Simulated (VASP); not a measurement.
# Zr3Cd (I4/mmm) in VASP: single point with PBEsol

Aim: the single point of Zr3Cd with PBEsol.

Program: VASP 6.6.1. These are calculated values, not measurements. Logs are shortened: lines on timing, memory, paths and dates and some standing lists are left out, and cuts for length are marked.

### 1 Starting point

The structure is tetragonal, space group I4/mmm (No. 139). The conventional cell has a = 4.383 Å, b = 4.383 Å, c = 9.229 Å, α = 90.00°, β = 90.00°, γ = 90.00°. Zr (site symmetry -4m2) is surrounded by 8 Zr at 3.10 to 3.18 Å and 4 Cd at 3.18 Å. Zr (site symmetry 4/mmm) is surrounded by 4 Cd at 3.10 Å and 8 Zr at 3.18 Å. Around Cd (site symmetry 4/mmm) lie 12 Zr at 3.10 to 3.18 Å.

The cell comes from a database or a generator and needn't be the stable form of this composition.

### 2 Single point, PBEsol

File INCAR:

```
SYSTEM = Zr3Cd
  PREC = Accurate
  ENCUT = 520
  EDIFF = 1E-7
  ISMEAR = 0
  SIGMA = 0.1
  LREAL = .FALSE.
  LASPH = .TRUE.
  NELM = 100
  ALGO = Normal
  ISIF = 2
  LWAVE = .FALSE.
  LCHARG = .FALSE.
  GGA = PS
  NBANDS = 32
```

File KPOINTS:

```
Automatic mesh
0
G
  6 6 6
  0 0 0
```

File POSCAR:

```
Zr3Cd
1.0
   -2.1912820400      2.1912820400      4.6143422000
    2.1912820400     -2.1912820400      4.6143422000
    2.1912820400      2.1912820400     -4.6143422000
Zr Cd
3 1
Direct
    0.7500000000      0.2500000000      0.5000000000
    0.2500000000      0.7500000000      0.5000000000
    0.5000000000      0.5000000000      0.0000000000
    0.0000000000      0.0000000000      0.0000000000
```

Potentials or basis: VASP PAW PBE potentials, release 64 (Zr_sv, Cd).

The run is started by

```
$ cat potpaw_PBE.64/Zr_sv/POTCAR potpaw_PBE.64/Cd/POTCAR > POTCAR
$ mpirun -np 1 vasp_std > vasp.out
```

OUTCAR:

```text
SYSTEM = Zr3Cd
   PREC = Accurate
   ENCUT = 520
   EDIFF = 1E-7
   ISMEAR = 0
   LREAL = .FALSE.
   LASPH = .TRUE.
   NELM = 100
   ISIF = 2
   GGA = PS

 ion  position               nearest neighbor table
   1  0.750  0.250  0.500-   2 3.10   2 3.10   2 3.10   2 3.10   4 3.18   3 3.18   4 3.18   4 3.18
                             3 3.18   3 3.18   4 3.18   3 3.18
   2  0.250  0.750  0.500-   1 3.10   1 3.10   1 3.10   1 3.10   4 3.18   3 3.18   4 3.18   3 3.18
                             4 3.18   4 3.18   3 3.18   3 3.18
   3  0.500  0.500  0.000-   4 3.10   4 3.10   4 3.10   4 3.10   2 3.18   1 3.18   2 3.18   1 3.18
                             2 3.18   2 3.18   1 3.18   1 3.18
   4  0.000  0.000  0.000-   3 3.10   3 3.10   3 3.10   3 3.10   2 3.18   1 3.18   2 3.18   2 3.18
                             1 3.18   1 3.18   2 3.18   1 3.18

  LATTYP: Found a body centered tetragonal cell.
 ALAT       =     4.3825640800
 C/A-ratio  =     2.1057728379

  Lattice vectors:

 A1 = (  -2.1912820400,   2.1912820400,   4.6143422000)
 A2 = (   2.1912820400,  -2.1912820400,   4.6143422000)
 A3 = (   2.1912820400,   2.1912820400,  -4.6143422000)

Analysis of symmetry for initial positions (statically):
=====================================================================
 Subroutine PRICEL returns:
 Original cell was already a primitive cell.

 Routine SETGRP: Setting up the symmetry group for a
 body centered tetragonal supercell.

 Subroutine GETGRP returns: Found 16 space group operations
 (whereof 16 operations were pure point group operations)
 out of a pool of 16 trial point group operations.

The static configuration has the point symmetry D_4h.

Analysis of symmetry for dynamics (positions and initial velocities):
=====================================================================
 Subroutine PRICEL returns:
 Original cell was already a primitive cell.

 Routine SETGRP: Setting up the symmetry group for a
 body centered tetragonal supercell.

 Subroutine GETGRP returns: Found 16 space group operations
 (whereof 16 operations were pure point group operations)
 out of a pool of 16 trial point group operations.

The dynamic configuration has the point symmetry D_4h.

 Subroutine INISYM returns: Found 16 space group operations
 (whereof 16 operations are pure point group operations),
 and found     1 'primitive' translations

----------------------------------------------------------------------------------------

                                     Primitive cell

  volume of cell :      88.6271

  direct lattice vectors                    reciprocal lattice vectors
    -2.191282040  2.191282040  4.614342200     0.000000000  0.228176926  0.108357807
     2.191282040 -2.191282040  4.614342200     0.228176926  0.000000000  0.108357807
     2.191282040  2.191282040 -4.614342200     0.228176926  0.228176926  0.000000000

  length of vectors
     5.558379970  5.558379970  5.558379970     0.252598741  0.252598741  0.322690903

  position of ions in fractional coordinates (direct lattice)
     0.750000000  0.250000000  0.500000000
     0.250000000  0.750000000  0.500000000
     0.500000000  0.500000000  0.000000000
     0.000000000  0.000000000  0.000000000

  ion indices of the primitive-cell ions
   primitive index   ion index
                 1           1
                 2           2
                 3           3
                 4           4

----------------------------------------------------------------------------------------

 KPOINTS: Automatic mesh

Automatic generation of k-mesh.
 Grid dimensions read from file:
 generate k-points for:    6    6    6

 Generating k-lattice:

  Cartesian coordinates                     Fractional coordinates (reciprocal lattice)
     0.000000000  0.038029488  0.018059634     0.166666667 -0.000000000  0.000000000
     0.038029488  0.000000000  0.018059634    -0.000000000  0.166666667  0.000000000
     0.038029488  0.038029488  0.000000000     0.000000000  0.000000000  0.166666667

  Length of vectors
     0.042099790  0.042099790  0.053781817

  Shift w.r.t. Gamma in fractional coordinates (k-lattice)
     0.000000000  0.000000000  0.000000000

 Subroutine IBZKPT returns following result:
 ===========================================

 Found     30 irreducible k-points:

 Following reciprocal coordinates:
            Coordinates               Weight
  0.000000  0.000000  0.000000      1.000000
  0.166667  0.000000 -0.000000      8.000000
  0.333333  0.000000 -0.000000      8.000000
  0.500000  0.000000 -0.000000      4.000000
  0.166667  0.166667  0.000000      8.000000
  0.333333  0.166667 -0.000000     16.000000
[... 16 lines left out ...]
 -0.333333 -0.333333  0.166667      8.000000
 -0.166667 -0.333333  0.166667      8.000000
 [... further k-points ...]
   k-points           NKPTS =     30   k-points in BZ     NKDIM =     30   number of bands    NBANDS=     32
   number of dos      NEDOS =    301   number of ions     NIONS =      4
   total plane-waves  NPLWV =  74088
   dimension x,y,z NGX =    42 NGY =   42 NGZ =   42
   dimension x,y,z NGXF=    84 NGYF=   84 NGZF=   84
   ions per type =               3   1
   NGX,Y,Z   is equivalent  to a cutoff of  12.56, 12.56, 12.56 a.u.
   NGXF,Y,Z  is equivalent  to a cutoff of  25.12, 25.12, 25.12 a.u.
 SYSTEM =  Zr3Cd
   PREC   = accura    normal or accurate (medium, high low for compatibility)
   ISTART =      0    job   : 0-new  1-cont  2-samecut
   ICHARG =      2    charge: 1-file 2-atom 10-const
   ISPIN  =      1    spin polarized calculation?
   LNONCOLLINEAR =      F non collinear calculations
   LSORBIT =      F    spin-orbit coupling
   LASPH  =      T    aspherical Exc in radial PAW
   ENCUT  =  520.0 eV  38.22 Ry    6.18 a.u.  10.33 10.33 10.33*2*pi/ulx,y,z
   NELM   =    100;   NELMIN=  2; NELMDL= -5     # of ELM steps
   EDIFF  = 0.1E-06   stopping-criterion for ELM
   LREAL  =      F    real-space projection
   EDIFFG = 0.1E-05   stopping-criterion for IOM
   NSW    =      0    number of steps for IOM
   IBRION =     -1    ionic relax: 0-MD 1-quasi-New 2-CG
   NFREE  =      0    steps in history (QN), initial steepest desc. (CG)
   ISIF   =      2    stress and relaxation
   ISYM   =      2    0-nonsym 1-usesym 2-fastsym
   POTIM  = 0.5000    time-step for ionic-motion
   TEBEG  =    0.0;   TEEND  =   0.0 temperature during run
   PSTRESS=    0.0 pullay stress
   NELECT =      48.0000    total number of electrons
   NUPDOWN=      -1.0000    fix difference up-down
   EMIN   =  10.00;   EMAX   =-10.00  energy-range for DOS
   EFERMI =   0.00;   METHOD = LEGACY
   ISMEAR =     0;   SIGMA  =   0.10  broadening in eV -4-tet -1-fermi 0-gaus
   EFERMI_NEDOS =   21; number of points for ismear=-14 and -15
   IALGO  =     38    algorithm
   IMIX   =      4    mixing-type and parameters
     AMIX     =   0.40;   BMIX     =  1.00
     AMIX_MAG =   1.60;   BMIX_MAG =  1.00
  volume/ion in A,a.u.               =      22.16       149.52
  Fermi-wavevector in a.u.,A,eV,Ry     =   1.334442  2.521730 24.228387  1.780736
  Thomas-Fermi vector in A             =   2.463223
   LORBIT       =      0    0 simple, 1 ext, 2 COOP (PROOUT), +10 PAW based schemes
   GGA     = PS    functional components
   LHFCALC =     F    Hartree Fock is set to
   AEXX    =    0.0000 exact exchange contribution
   IVDW    =     0    specifies the selected vdW correction
   LEPSILON=     F    determine dielectric tensor
   LRPA    =     F    only Hartree local field effects (RPA)
 non-spin polarized calculation
 Gauss-broadening in eV      SIGMA  =   0.10
  energy-cutoff  :      520.00
  volume of cell :       88.63
 maximum number of plane-waves:      2409
 NGX is ok and might be reduce to    42
   NGX = 21   NGY = 21   NGZ = 21

 number of electron      47.9999997 magnetization

 Free energy of the ion-electron system (eV)
  ---------------------------------------------------
  ext. energy  EPLUGINS =         0.00000000
  ---------------------------------------------------
  free energy    TOTEN  =       -28.84162294 eV

  energy without entropy =      -28.82832425  energy(sigma->0) =      -28.83497359

 E-fermi :   7.4519     XC(G=0): -11.3662

 val. band max:        7.4393792202   @ k =   0.1667   0.0000  -0.0000
 cond. band min:       7.4633049421   @ k =  -0.1667   0.1667   0.0000
 fundamental gap:      0.0239257219
 Fermi energy:         7.4518785473

 k-point     1 :       0.0000    0.0000    0.0000
  band No.  band energies     occupation
      1     -41.1332      2.00000
      2     -40.9854      2.00000
      3     -40.9352      2.00000
      4     -19.4889      2.00000
      5     -19.3738      2.00000
      6     -19.3738      2.00000
[... 24 lines left out ...]
     31      11.3285      0.00000
     32      11.3285      0.00000

 k-point     2 :       0.1667    0.0000   -0.0000
  band No.  band energies     occupation
      1     -41.1207      2.00000
      2     -40.9886      2.00000
      3     -40.9445      2.00000
      4     -19.4808      2.00000
      5     -19.3498      2.00000
      6     -19.3415      2.00000
[... 24 lines left out ...]
     31      10.9951      0.00000
     32      11.5830      0.00000

 k-point     3 :       0.3333    0.0000   -0.0000
  band No.  band energies     occupation
      1     -41.0893      2.00000
      2     -40.9961      2.00000
      3     -40.9680      2.00000
      4     -19.4313      2.00000
      5     -19.3427      2.00000
      6     -19.3012      2.00000
[... 24 lines left out ...]
     31      10.4576      0.00000
     32      10.7070      0.00000

 k-point     4 :       0.5000    0.0000   -0.0000
  band No.  band energies     occupation
      1     -41.0657      2.00000
      2     -41.0047      2.00000
      3     -40.9829      2.00000
      4     -19.4180      2.00000
      5     -19.2931      2.00000
      6     -19.2792      2.00000
[... 654 lines left out ...]
     31      10.6915      0.00000
     32      10.6931      0.00000

 k-point    23 :      -0.3333   -0.3333    0.1667
  band No.  band energies     occupation
      1     -41.0826      2.00000
      2     -41.0187      2.00000
      3     -40.9527      2.00000
      4     -19.4849      2.00000
      5     -19.3575      2.00000
      6     -19.3477      2.00000
[... 24 lines left out ...]
     31      11.0634      0.00000
     32      11.4824      0.00000

 k-point    24 :      -0.1667   -0.3333    0.1667
  band No.  band energies     occupation
      1     -41.1036      2.00000
      2     -41.0060      2.00000
      3     -40.9445      2.00000
      4     -19.4202      2.00000
      5     -19.4109      2.00000
      6     -19.3946      2.00000
[... 24 lines left out ...]
     31      11.0423      0.00000
     32      11.3802      0.00000

 [... further k-points ...]

------------------------ aborting loop because EDIFF is reached ----------------------------------------

  FORCE on cell =-STRESS in cart. coord.  units (eV):
  Direction    XX          YY          ZZ          XY          YZ          ZX
  --------------------------------------------------------------------------------------
  -------------------------------------------------------------------------------------
  Total       -1.9182456     -1.9182456     -2.1946592      0.0000000     -0.0000000      0.0000000
  in kB      -34.6775529    -34.6775529    -39.6744873      0.0000000     -0.0000000      0.0000000
  external PRESSURE =     -36.3431977 kB  Pullay stress =       0.0000000 kB

 VOLUME and BASIS-vectors are now :
 -----------------------------------------------------------------------------
  energy-cutoff  :      520.00
  volume of cell :       88.63
      direct lattice vectors                 reciprocal lattice vectors
    -2.191282040  2.191282040  4.614342200     0.000000000  0.228176926  0.108357807
     2.191282040 -2.191282040  4.614342200     0.228176926  0.000000000  0.108357807
     2.191282040  2.191282040 -4.614342200     0.228176926  0.228176926  0.000000000

 POSITION                                       TOTAL-FORCE (eV/Angst)
 -----------------------------------------------------------------------------------
      0.00000      2.19128      2.30717         0.000000     -0.000000     -0.000000
      2.19128      0.00000      2.30717        -0.000000      0.000000      0.000000
      0.00000      0.00000      4.61434        -0.000000      0.000000      0.000000
      0.00000      0.00000      0.00000        -0.000000      0.000000      0.000000
 -----------------------------------------------------------------------------------
    total drift:                               -0.000000     -0.000000      0.000000

  FREE ENERGIE OF THE ION-ELECTRON SYSTEM (eV)
  ---------------------------------------------------
  free  energy   TOTEN  =       -28.8416229389 eV

  energy  without entropy=      -28.8283242462  energy(sigma->0) =      -28.83497359
```

Run time: 2 min. Hardware: 1 thread of Intel Xeon Platinum 8488C (Sapphire Rapids), shared host; peak memory 0.29 GiB.

What came out:

- Free energy: -28.8416 eV
- Pressure: -3.6 GPa
- Band gap on the k mesh: none (metal or under the smearing width)

Levels at points of the mesh, in eV from the Fermi level:
| k point | band 22 | band 23 | band 24 | band 25 | band 26 | band 27 |
| --- | --- | --- | --- | --- | --- | --- |
| (0.00, 0.00, 0.00) | -0.86 | -0.86 | 0.28 | 0.51 | 0.51 | 1.71 |
| (0.50, 0.00, 0.00) | -1.11 | -0.43 | -0.37 | 0.80 | 0.96 | 1.20 |
| (0.50, 0.50, 0.00) | -1.15 | -0.30 | -0.03 | 0.44 | 0.84 | 0.94 |
| (0.50, 0.50, 0.50) | -1.05 | -1.04 | -1.00 | 0.79 | 1.95 | 1.95 |

Caveat: the PAW data sets were made with another functional, which shifts forces and pressure a little.
